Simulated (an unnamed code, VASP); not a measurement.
# Cross-check of CrTeSe between VASP and the unnamed code, part 2 of 2

One calculation is typed for both programs; each brings its own data sets. How far apart do they land? The cell is taken from a series of runs on this material, whose earlier steps may have relaxed, scaled, displaced or heated it; both programs get it as it stands. Other levels of theory on this material are compared in a session of their own.

VASP 6.6.1 and the unnamed code.

So far: The structure; the unnamed code: single point, LDA; VASP: single point, LDA.

### Step 3. VASP: single point, LDA (continued)

Level of this step: LDA, spin-polarised from a ferromagnetic start; plane waves and PAW (Te, Se, Cr_pv) (VASP).

Numbers of over 12 decimals in the logs are rounded to 6 here.

Parts of OUTCAR (step 3):

```text
ion  position               nearest neighbor table
   1  0.000  0.000  0.265-   3 2.75   3 2.75   3 2.75
   2  0.667  0.333  0.371-   3 2.46   3 2.46   3 2.46
   3  0.333  0.667  0.326-   2 2.46   2 2.46   2 2.46   1 2.75   1 2.75   1 2.75

  LATTYP: Found a hexagonal cell.
 ALAT       =     3.5763355693
 C/A-ratio  =     8.3065244971

 Subroutine GETGRP returns: Found  6 space group operations
 (whereof  6 operations were pure point group operations)

The static configuration has the point symmetry C_3v.

 Found     16 irreducible k-points:

   k-points           NKPTS =     16   k-points in BZ     NKDIM =     16   number of bands    NBANDS=     21

   dimension x,y,z NGX =    24 NGY =   24 NGZ =  196
   dimension x,y,z NGXF=    48 NGYF=   48 NGZF=  392

   ENCUT  =  400.0 eV  29.40 Ry    5.42 a.u.   5.83  5.83 48.44*2*pi/ulx,y,z

   NELECT =      24.0000    total number of electrons

 k-points in reciprocal lattice and weights: Automatic mesh
   0.00000000  0.00000000  0.00000000       0.008
   0.09090909 -0.00000000  0.00000000       0.050
   0.18181818 -0.00000000  0.00000000       0.050
   0.27272727 -0.00000000  0.00000000       0.050
   0.36363636 -0.00000000  0.00000000       0.050
   0.45454545 -0.00000000  0.00000000       0.050
   0.09090909  0.09090909  0.00000000       0.050
   0.18181818  0.09090909  0.00000000       0.099
   0.27272727  0.09090909  0.00000000       0.099
[...]
0.27272727  0.27272727  0.00000000       0.050
   0.36363636  0.27272727  0.00000000       0.050

 dipolmoment           0.000000      0.000000      0.019293 electrons x Angstroem

 average (electrostatic) potential at core
       1 -98.0186       2 -67.1995       3 -79.8417

 E-fermi :  -3.0621

 spin component 1
 k-point     1 :       0.0000    0.0000    0.0000
  band No.  band energies     occupation
    ...
      8      -5.7466      1.00000
      9      -4.8136      1.00000
     10      -4.1497      1.00000
     11      -4.1497      1.00000
     12      -3.2819      0.98782
     13      -1.8306      0.00000
     14      -1.8306      0.00000
     15      -0.1052      0.00000
     16      -0.1052      0.00000
     17       1.2060      0.00000
    ...

 k-point     2 :       0.0909   -0.0000    0.0000
  band No.  band energies     occupation
    ...
      8      -5.7223      1.00000
      9      -4.6508      1.00000
     10      -4.2541      1.00000
     11      -4.2108      1.00000
     12      -3.3761      0.99813
     13      -2.1977      0.00000
     14      -1.8962      0.00000
     15      -0.7341      0.00000
     16      -0.2455      0.00000
     17       1.2800      0.00000
    ...

 k-point     3 :       0.1818   -0.0000    0.0000
  band No.  band energies     occupation
    ...
      8      -5.6713      1.00000
      9      -4.9178      1.00000
     10      -4.4226      1.00000
     11      -4.3312      1.00000
     12      -3.5870      0.99997
     13      -2.6938      0.00063
     14      -2.1384      0.00000
     15      -1.5752      0.00000
     16      -0.4924      0.00000
     17       1.2839      0.00000
    ...

 k-point     4 :       0.2727   -0.0000    0.0000
  band No.  band energies     occupation
    ...
      9      -5.6511      1.00000
     10      -4.5062      1.00000
     11      -4.3736      1.00000
     12      -3.7839      1.00000
     13      -3.1028      0.69303
     14      -2.5584      0.00004
     15      -1.6626      0.00000
     16      -0.6521      0.00000
     17       1.2832      0.00000
     18       2.2943      0.00000
    ...

 k-point     5 :       0.3636   -0.0000    0.0000
  band No.  band energies     occupation
    ...
      9      -5.6906      1.00000
     10      -4.8321      1.00000
     11      -4.2494      1.00000
     12      -4.0046      1.00000
     13      -3.2185      0.95801
     14      -3.0371      0.37740
     15      -1.3723      0.00000
     16      -0.7292      0.00000
     17       1.2783      0.00000
     18       1.7499      0.00000
    ...

 k-point     6 :       0.4545   -0.0000    0.0000
  band No.  band energies     occupation
    ...
     10      -5.0284      1.00000
     11      -4.0376      1.00000
     12      -4.0085      1.00000
     13      -3.4508      0.99958
     14      -3.3408      0.99622
     15      -1.1541      0.00000
     16      -0.7622      0.00000
     17       1.2558      0.00000
     18       1.4111      0.00000
     19       2.4983      0.00000
    ...

  Total       -2.8320300     -2.8320300     -2.0889479     -0.0000000     -0.0000000      0.0000000
  in kB      -13.7893460    -13.7893460    -10.1712289     -0.0000000     -0.0000000      0.0000000
  external PRESSURE =     -12.5833070 kB  Pullay stress =       0.0000000 kB

  energy-cutoff  :      400.00
  volume of cell :      329.05
      direct lattice vectors                 reciprocal lattice vectors
     3.576335569  0.000000003  0.000000000     0.279615819  0.161436269  0.000000000
    -1.788167787  3.097197454  0.000000000    -0.000000000  0.322872537  0.000000000
     0.000000000  0.000000000 29.706919016     0.000000000  0.000000000  0.033662192

 POSITION                                       TOTAL-FORCE (eV/Angst)
 -----------------------------------------------------------------------------------
      0.00000      0.00000      7.88367         0.000000     -0.000000      0.560759
      1.78817      1.03240     11.02738        -0.000000      0.000000     -0.714166
     -0.00000      2.06480      9.69911        -0.000000      0.000000      0.153407
 -----------------------------------------------------------------------------------
    total drift:                                0.000000      0.000000      0.000281

  FREE ENERGIE OF THE ION-ELECTRON SYSTEM (eV)
  ---------------------------------------------------
  free  energy   TOTEN  =       -18.9287958200 eV

  energy  without entropy=      -18.9102236924  energy(sigma->0) =      -18.91950976

 vacuum level on the upper side and lower side of the slab         2.492         2.177

 total charge
# of ion       s       p       d       tot
------------------------------------------
    1        1.402   1.926   0.039   3.368
    2        1.473   2.329   0.040   3.842
    3        0.292   6.255   4.148  10.695
--------------------------------------------------
tot          3.167  10.510   4.228  17.905

 magnetization (x)
# of ion       s       p       d       tot
------------------------------------------
    1       -0.002  -0.126   0.003  -0.125
    2       -0.001  -0.110   0.011  -0.100
    3        0.034   0.015   2.463   2.513
--------------------------------------------------
tot          0.031  -0.221   2.477   2.288

[... 6 further parts left out ...]
```

### Step 4. Comparison

Known differences besides the potentials themselves: VASP starts from the moments at which the unnamed code ended; the two LDA forms differ slightly; the unnamed code cuts the interaction across the vacuum, VASP repeats the sheet with a dipole correction (LDIPOL); the data sets hold 46 valence electrons in the unnamed code (on its default PAW (the set named soft_2) files) and 24 in VASP; the cutoff is 420 eV in the unnamed code and 400 eV in VASP; VASP's log shows a relativistic correction to its local exchange, the unnamed code's none; site moments are counted in spheres of each program's own size. Total energies have different zeros and are not compared.

Compared:

| quantity | unnamed code | VASP | difference |
| --- | --- | --- | --- |
| total moment (μB) | 2.39 | 2.36 | +0.03 |
| moment on Cr3 (μB) | 2.42 | 2.51 | -0.09 |
| moment on Te1 (μB) | -0.12 | -0.12 | +0.01 |
| moment on Se2 (μB) | -0.10 | -0.10 | 0.00 |

Where the cell holds vacuum, a pressure given here is an average over it and none of the material.

### Step 5. What came out

```
difference in total moment (single point, LDA) : 0.035 μB
```

**Reading.** The difference in total moment is 0.035 μB (single point, LDA). The data sets hold unlike numbers of valence electrons (46 in the unnamed code and 24 in VASP), so part of the differences may come from the potentials. 3 further pairs of this series are not shown here. How closely two codes agree says nothing of how well the functional describes the real material.

What the underlying runs cost (LDA, spin-polarised, CrTeSe, 3 atoms, k-mesh 11×11×1), on shared hosts:

| program | run | cutoff | dense mesh | hardware | wall time |
| --- | --- | --- | --- | --- | --- |
| VASP | SCF | 400 eV | – | 2 MPI ranks of Intel Xeon Platinum 8259CL at 2.50GHz (Skylake/Cascade Lake) | not given |
| unnamed code | SCF and optical response | 420 eV | 21×21×1 | 4 threads of Intel Xeon 6975P-C (Granite Rapids) | 1.7 min |

[Lines on the potential files, build, host, timing and source positions are cut from VASP's logs without a mark.]

[Logs are printed without paths, hosts, clocks, repeated set-up lines and the standing remarks that a program may print on its own settings, such as how far it seeks lower states.]

[Hosts, paths, dates, database ids (printed as entryN), source tags and the programs' standing remarks are cut or masked in the printed files.]

[VASP runs that did not converge can be left out without a line of their own.]
